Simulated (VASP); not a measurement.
# TiSO5 (Pnma) in VASP: electric field gradients with LDA

Aim: the electric field gradients of TiSO5 with LDA.

Program: VASP 6.6.1. These are calculated values, not measurements. Logs are shortened: lines on timing, memory, paths and dates and some standing lists are left out, and cuts for length are marked.

### 1 The cell of the first run

Symmetry: Pnma, No. 62, orthorhombic system. The conventional cell has a = 10.953 Å, b = 5.152 Å, c = 6.426 Å, α = 90.00°, β = 90.00°, γ = 90.00°. Ti (site symmetry m) has 6 O at 1.76 to 2.05 Å within 2.3 Å. Within 2.0 Å of S (site symmetry m) lie 4 O at 1.47 to 1.48 Å. Within 2.1 Å of O (site symmetry 1) lie 1 S at 1.47 Å and 1 Ti at 2.05 Å. Within 2.0 Å of O (site symmetry m) lie 1 S at 1.47 Å and 1 Ti at 1.98 Å. O (site symmetry m) has 1 S at 1.48 Å and 1 Ti at 2.00 Å within 2.1 Å. O (site symmetry -1) has 2 Ti at 1.76 Å within 2.3 Å.

### 2 Electric field gradients, LDA

INCAR reads:

```
PREC = Accurate
ENCUT = 520
EDIFF = 1E-8
ISMEAR = -1
SIGMA = 0.02
LREAL = Auto
LASPH = True
NELM = 100
ALGO = Normal
ISIF = 2
LWAVE = False
LCHARG = False
GGA = CA
LEFG = True
NBANDS = 116
LUSENCCL = False
```

KPOINTS reads:

```
regular mesh
0
Gamma
  2 5 4
```

POSCAR reads:

```
TiSO5
1.0
   10.9530000000      0.0000000000      0.0000000000
    0.0000000000      5.1520000000      0.0000000000
    0.0000000000      0.0000000000      6.4260000000
Ti S O
4 4 20
Direct
    0.5546511290      0.2500000000      0.6619880795
    0.9453488710      0.7500000000      0.1619880795
    0.0546511290      0.2500000000      0.8380119205
    0.4453488710      0.7500000000      0.3380119205
    0.8415825387      0.2500000000      0.4820589067
    0.6584174613      0.7500000000      0.9820589067
    0.3415825387      0.2500000000      0.0179410933
    0.1584174613      0.7500000000      0.5179410933
    0.8796587005      0.4873473108      0.3728043650
    0.6203412995      0.5126526892      0.8728043650
    0.3796587005      0.0126526892      0.1271956350
    0.1203412995      0.9873473108      0.6271956350
    0.1203412995      0.5126526892      0.6271956350
    0.3796587005      0.4873473108      0.1271956350
    0.6203412995      0.9873473108      0.8728043650
    0.8796587005      0.0126526892      0.3728043650
    0.7073293407      0.2500000000      0.4969711164
    0.7926706593      0.7500000000     -0.0030288836
    0.2073293407      0.2500000000      1.0030288836
    0.2926706593      0.7500000000      0.5030288836
    0.8919921576      0.2500000000      0.6956591290
    0.6080078424      0.7500000000      0.1956591290
    0.3919921576      0.2500000000      0.8043408710
    0.1080078424      0.7500000000      0.3043408710
    0.0000000000      0.0000000000      0.0000000000
    0.5000000000      0.0000000000      0.5000000000
    0.5000000000      0.5000000000      0.5000000000
    0.0000000000      0.5000000000      0.0000000000
```

Potentials or basis: VASP PAW LDA potentials, release 64 (Ti_sv, S, O).

Run with:

```console
$ cat potpaw_LDA.64/Ti_sv/POTCAR potpaw_LDA.64/S/POTCAR potpaw_LDA.64/O/POTCAR > POTCAR
$ mpirun -np 1 vasp_std > vasp.out
```

OUTCAR:

```text
PREC = Accurate
   ENCUT = 520
   EDIFF = 1E-8
   ISMEAR = -1
   LREAL = Auto
   LASPH = True
   NELM = 100
   ISIF = 2
   GGA = CA

 ion  position               nearest neighbor table
   1  0.555  0.250  0.662-  26 1.76  27 1.76  17 1.98  23 2.00  10 2.05  15 2.05
   2  0.945  0.750  0.162-  25 1.76  28 1.76  18 1.98  24 2.00   9 2.05  16 2.05
   3  0.055  0.250  0.838-  25 1.76  28 1.76  19 1.98  21 2.00  12 2.05  13 2.05
   4  0.445  0.750  0.338-  26 1.76  27 1.76  20 1.98  22 2.00  11 2.05  14 2.05
   5  0.842  0.250  0.482-   9 1.47  16 1.47  17 1.47  21 1.48
   6  0.658  0.750  0.982-  10 1.47  15 1.47  18 1.47  22 1.48
   7  0.342  0.250  0.018-  11 1.47  14 1.47  19 1.47  23 1.48
   8  0.158  0.750  0.518-  12 1.47  13 1.47  20 1.47  24 1.48
   9  0.880  0.487  0.373-   5 1.47   2 2.05
  10  0.620  0.513  0.873-   6 1.47   1 2.05
  11  0.380  0.013  0.127-   7 1.47   4 2.05
  12  0.120  0.987  0.627-   8 1.47   3 2.05
  13  0.120  0.513  0.627-   8 1.47   3 2.05
  14  0.380  0.487  0.127-   7 1.47   4 2.05
[... 12 lines left out ...]
  27  0.500  0.500  0.500-   1 1.76   4 1.76
  28  0.000  0.500  0.000-   2 1.76   3 1.76

  LATTYP: Found a simple orthorhombic cell.
 ALAT       =     5.1520000000
 B/A-ratio  =     1.2472826087
 C/A-ratio  =     2.1259704969

  Lattice vectors:

 A1 = (   0.0000000000,   5.1520000000,   0.0000000000)
 A2 = (   0.0000000000,   0.0000000000,   6.4260000000)
 A3 = (  10.9530000000,   0.0000000000,   0.0000000000)

Analysis of symmetry for initial positions (statically):
=====================================================================
 Subroutine PRICEL returns:
 Original cell was already a primitive cell.

 Routine SETGRP: Setting up the symmetry group for a
 simple orthorhombic supercell.

 Subroutine GETGRP returns: Found  8 space group operations
 (whereof  2 operations were pure point group operations)
 out of a pool of  8 trial point group operations.

The static configuration has the point symmetry S_2 .
 The point group associated with its full space group is D_2h.

Analysis of symmetry for dynamics (positions and initial velocities):
=====================================================================
 Subroutine PRICEL returns:
 Original cell was already a primitive cell.

 Routine SETGRP: Setting up the symmetry group for a
 simple orthorhombic supercell.

 Subroutine GETGRP returns: Found  8 space group operations
 (whereof  2 operations were pure point group operations)
 out of a pool of  8 trial point group operations.

The dynamic configuration has the point symmetry S_2 .
 The point group associated with its full space group is D_2h.

 Subroutine INISYM returns: Found  8 space group operations
 (whereof  2 operations are pure point group operations),
 and found     1 'primitive' translations

----------------------------------------------------------------------------------------

                                     Primitive cell

  volume of cell :     362.6183

  direct lattice vectors                    reciprocal lattice vectors
    10.953000000  0.000000000  0.000000000     0.091299187  0.000000000  0.000000000
     0.000000000  5.152000000  0.000000000     0.000000000  0.194099379  0.000000000
     0.000000000  0.000000000  6.426000000     0.000000000  0.000000000  0.155617803

  length of vectors
    10.953000000  5.152000000  6.426000000     0.091299187  0.194099379  0.155617803

  position of ions in fractional coordinates (direct lattice)
     0.554651129  0.250000000  0.661988079
     0.945348871  0.750000000  0.161988079
     0.054651129  0.250000000  0.838011921
     0.445348871  0.750000000  0.338011921
     0.841582539  0.250000000  0.482058907
     0.658417461  0.750000000  0.982058907
[... 20 lines left out ...]
     0.500000000  0.500000000  0.500000000
     0.000000000  0.500000000  0.000000000

  ion indices of the primitive-cell ions
   primitive index   ion index
                 1           1
                 2           2
                 3           3
                 4           4
                 5           5
                 6           6
[... 20 lines left out ...]
                27          27
[... 74 lines left out ...]
   POTIM  = 0.5000    time-step for ionic-motion
   TEBEG  =    0.0;   TEEND  =   0.0 temperature during run
   PSTRESS=    0.0 pullay stress
   NELECT =     192.0000    total number of electrons
   NUPDOWN=      -1.0000    fix difference up-down
   EMIN   =  10.00;   EMAX   =-10.00  energy-range for DOS
   EFERMI =   0.00;   METHOD = LEGACY
   ISMEAR =    -1;   SIGMA  =   0.02  broadening in eV -4-tet -1-fermi 0-gaus
   EFERMI_NEDOS =   21; number of points for ismear=-14 and -15
   IALGO  =     38    algorithm
   IMIX   =      4    mixing-type and parameters
     AMIX     =   0.40;   BMIX     =  1.00
     AMIX_MAG =   1.60;   BMIX_MAG =  1.00
  volume/ion in A,a.u.               =      12.95        87.40
  Fermi-wavevector in a.u.,A,eV,Ry     =   1.324419  2.502789 23.865779  1.754085
  Thomas-Fermi vector in A             =   2.453955
   LORBIT       =      0    0 simple, 1 ext, 2 COOP (PROOUT), +10 PAW based schemes
   GGA     = CA    functional components
   LHFCALC =     F    Hartree Fock is set to
   AEXX    =    0.0000 exact exchange contribution
   IVDW    =     0    specifies the selected vdW correction
   LEPSILON=     F    determine dielectric tensor
   LRPA    =     F    only Hartree local field effects (RPA)
 non-spin polarized calculation
  energy-cutoff  :      520.00
  volume of cell :      362.62
 maximum number of plane-waves:      9805
 NGX is ok and might be reduce to    84
   NGX = 41   NGY = 19   NGZ = 23

 number of electron     192.0000045 magnetization

 Free energy of the ion-electron system (eV)
  ---------------------------------------------------
  ext. energy  EPLUGINS =         0.00000000
  ---------------------------------------------------
  free energy    TOTEN  =      -226.31054108 eV

  energy without entropy =     -226.31054108  energy(sigma->0) =     -226.31054108

 E-fermi :   1.6382     XC(G=0):  -9.8790

 val. band max:        1.1670138622   @ k =   0.5000   0.0000   0.5000
 cond. band min:       3.3833300884   @ k =   0.0000   0.0000   0.0000
 fundamental gap:      2.2163162262
 Fermi energy:         1.6381510238

 k-point     1 :       0.0000    0.0000    0.0000
  band No.  band energies     occupation
      1     -54.7585      2.00000
      2     -54.7585      2.00000
      3     -54.7517      2.00000
      4     -54.7517      2.00000
      5     -31.5635      2.00000
      6     -31.5635      2.00000
[... 1987 lines left out ...]
    107       5.4166      0.00000
    108       5.4166      0.00000
 [bands above 108 left out]

------------------------ aborting loop because EDIFF is reached ----------------------------------------

  FORCE on cell =-STRESS in cart. coord.  units (eV):
  Direction    XX          YY          ZZ          XY          YZ          ZX
  --------------------------------------------------------------------------------------
  -------------------------------------------------------------------------------------
  Total       -2.1970356     -1.4478091     -2.5285410      0.0000000      0.0000000      0.0000000
  in kB       -9.7072904     -6.3969391    -11.1719999      0.0000000      0.0000000      0.0000000
  external PRESSURE =      -9.0920764 kB  Pullay stress =       0.0000000 kB

 VOLUME and BASIS-vectors are now :
 -----------------------------------------------------------------------------
  energy-cutoff  :      520.00
  volume of cell :      362.62
      direct lattice vectors                 reciprocal lattice vectors
    10.953000000  0.000000000  0.000000000     0.091299187  0.000000000  0.000000000
     0.000000000  5.152000000  0.000000000     0.000000000  0.194099379  0.000000000
     0.000000000  0.000000000  6.426000000     0.000000000  0.000000000  0.155617803

 POSITION                                       TOTAL-FORCE (eV/Angst)
 -----------------------------------------------------------------------------------
      6.07509      1.28800      4.25394         0.017551      0.000000      0.018909
     10.35441      3.86400      1.04094        -0.017551      0.000000      0.018909
      0.59859      1.28800      5.38506         0.017551      0.000000     -0.018909
      4.87791      3.86400      2.17206        -0.017551      0.000000     -0.018909
      9.21785      1.28800      3.09771        -0.068017     -0.000000     -0.009636
      7.21165      3.86400      6.31071         0.068017      0.000000     -0.009636
[... 20 lines left out ...]
      5.47650      2.57600      3.21300         0.000000      0.000000      0.000000
      0.00000      2.57600      0.00000         0.000000      0.000000      0.000000
 -----------------------------------------------------------------------------------
    total drift:                                0.000000      0.000000      0.000000

  FREE ENERGIE OF THE ION-ELECTRON SYSTEM (eV)
  ---------------------------------------------------
  free  energy   TOTEN  =      -226.3105410840 eV

  energy  without entropy=     -226.3105410840  energy(sigma->0) =     -226.31054108

 Electric field gradients (V/A^2)
---------------------------------------------------------------------
 ion       V_xx      V_yy      V_zz      V_xy      V_xz      V_yz
---------------------------------------------------------------------
   1      39.723   -35.810    -3.913     0.000   -33.529    -0.000
   2      39.723   -35.810    -3.913    -0.000    33.529    -0.000
   3      39.723   -35.810    -3.913     0.000    33.529     0.000
   4      39.723   -35.810    -3.913    -0.000   -33.529     0.000
   5       0.114     0.294    -0.408    -0.000     1.413    -0.000
   6       0.114     0.294    -0.408    -0.000    -1.413    -0.000
[... 20 lines left out ...]
  27       6.117    -6.404     0.287    -2.847    -5.232    -7.341
  28       6.117    -6.404     0.287    -2.847     5.232     7.341
---------------------------------------------------------------------

 Electric field gradients after diagonalization (V/A^2)
 (convention: |V_zz| > |V_xx| > |V_yy|)
----------------------------------------------------------------------
 ion       V_xx      V_yy      V_zz     asymmetry (V_yy - V_xx)/ V_zz
----------------------------------------------------------------------
   1     -35.810   -22.098    57.907       0.237
   2     -35.810   -22.098    57.907       0.237
   3     -35.810   -22.098    57.907       0.237
   4     -35.810   -22.098    57.907       0.237
   5       1.290     0.294    -1.584       0.628
   6       1.290     0.294    -1.584       0.628
[... 20 lines left out ...]
  27       9.340     3.280   -12.620       0.480
  28       9.340     3.280   -12.620       0.480
----------------------------------------------------------------------

           NMR quadrupolar parameters

 Cq : quadrupolar parameter    Cq=e*Q*V_zz/h
 eta: asymmetry parameters     (V_yy - V_xx)/ V_zz
 Q  : nuclear electric quadrupole moment in mb (millibarn)
----------------------------------------------------------------------
 ion       Cq(MHz)       eta       Q (mb)
----------------------------------------------------------------------
   1       0.140       0.237       1.000
   2       0.140       0.237       1.000
   3       0.140       0.237       1.000
   4       0.140       0.237       1.000
   5      -0.004       0.628       1.000
   6      -0.004       0.628       1.000
[... 20 lines left out ...]
  27      -0.031       0.480       1.000
  28      -0.031       0.480       1.000
----------------------------------------------------------------------
```

It took 2.9 min on 1 × NVIDIA H100 80GB with 1 thread of Intel Xeon Platinum 8481C at 2.70GHz (Sapphire Rapids), shared host; peak memory 1.6 GiB.

What came out:

```yaml
Free_energy: -226.3105 eV
Pressure: -0.9 GPa
Largest_force: 0.726 eV/Å
Band_gap_on_the_k_mesh: 2.22 eV
Largest_electric_field_gradient_by_atom: Ti +57.9; S -1.6; O +134.3, +134.0, +131.7, -12.6 (each value once) V/Å²
```

Forces on the atoms (eV/Å):
```
Ti   0.018  0.000  0.019
Ti  -0.018  0.000  0.019
Ti   0.018  0.000 -0.019
Ti  -0.018  0.000 -0.019
S   -0.068  0.000 -0.010
S    0.068  0.000 -0.010
S   -0.068  0.000  0.010
S    0.068  0.000  0.010
O   -0.112 -0.570  0.206
O    0.112  0.570  0.206
O   -0.112  0.570 -0.206
O    0.112 -0.570 -0.206
O    0.112  0.570 -0.206
O   -0.112 -0.570 -0.206
O    0.112 -0.570  0.206
O   -0.112  0.570  0.206
O    0.653  0.000  0.210
O   -0.653  0.000  0.210
O    0.653  0.000 -0.210
O   -0.653  0.000 -0.210
O    0.038  0.000 -0.725
O   -0.038  0.000 -0.725
O    0.038  0.000  0.725
O   -0.038  0.000  0.725
O    0.000  0.000  0.000
O    0.000  0.000  0.000
O    0.000  0.000  0.000
O    0.000  0.000  0.000
```

Levels at points of the mesh, in eV from the valence-band top:
```csv
k point,band 94,band 95,band 96,band 97,band 98,band 99
"(0.00, 0.00, 0.00)",-0.47,-0.10,0.00,2.22,2.24,2.33
"(0.50, 0.00, 0.00)",-0.64,-0.06,-0.06,2.24,2.24,2.41
"(0.00, 0.00, 0.50)",-0.63,-0.01,-0.01,2.29,2.29,2.66
"(0.50, 0.00, 0.50)",-0.61,0.00,0.00,2.29,2.29,2.60
```

Electric field gradients, principal values (V/Å²):
| atom | least | middle | greatest (by size) |
| --- | --- | --- | --- |
| 1 Ti | -22.098 | -35.810 | 57.907 |
| 2 Ti | -22.098 | -35.810 | 57.907 |
| 3 Ti | -22.098 | -35.810 | 57.907 |
| 4 Ti | -22.098 | -35.810 | 57.907 |
| 5 S | 0.294 | 1.290 | -1.584 |
| 6 S | 0.294 | 1.290 | -1.584 |
| 7 S | 0.294 | 1.290 | -1.584 |
| 8 S | 0.294 | 1.290 | -1.584 |
| 9 O | -60.702 | -73.597 | 134.300 |
| 10 O | -60.702 | -73.597 | 134.300 |
| 11 O | -60.702 | -73.597 | 134.300 |
| 12 O | -60.702 | -73.597 | 134.300 |
| 13 O | -60.702 | -73.597 | 134.300 |
| 14 O | -60.702 | -73.597 | 134.300 |
| 15 O | -60.702 | -73.597 | 134.300 |
| 16 O | -60.702 | -73.597 | 134.300 |
| 17 O | -59.030 | -74.962 | 133.992 |
| 18 O | -59.030 | -74.962 | 133.992 |
| 19 O | -59.030 | -74.962 | 133.992 |
| 20 O | -59.030 | -74.962 | 133.992 |
| 21 O | -52.628 | -79.114 | 131.743 |
| 22 O | -52.628 | -79.114 | 131.743 |
| 23 O | -52.628 | -79.114 | 131.743 |
| 24 O | -52.628 | -79.114 | 131.743 |
| 25 O | 3.280 | 9.340 | -12.620 |
| 26 O | 3.280 | 9.340 | -12.620 |
| 27 O | 3.280 | 9.340 | -12.620 |
| 28 O | 3.280 | 9.340 | -12.620 |

Caveat: without QUAD_EFG the Cq values of the log hold for a quadrupole moment of 1 mb, not for the nuclei. A k mesh can miss the band edges.
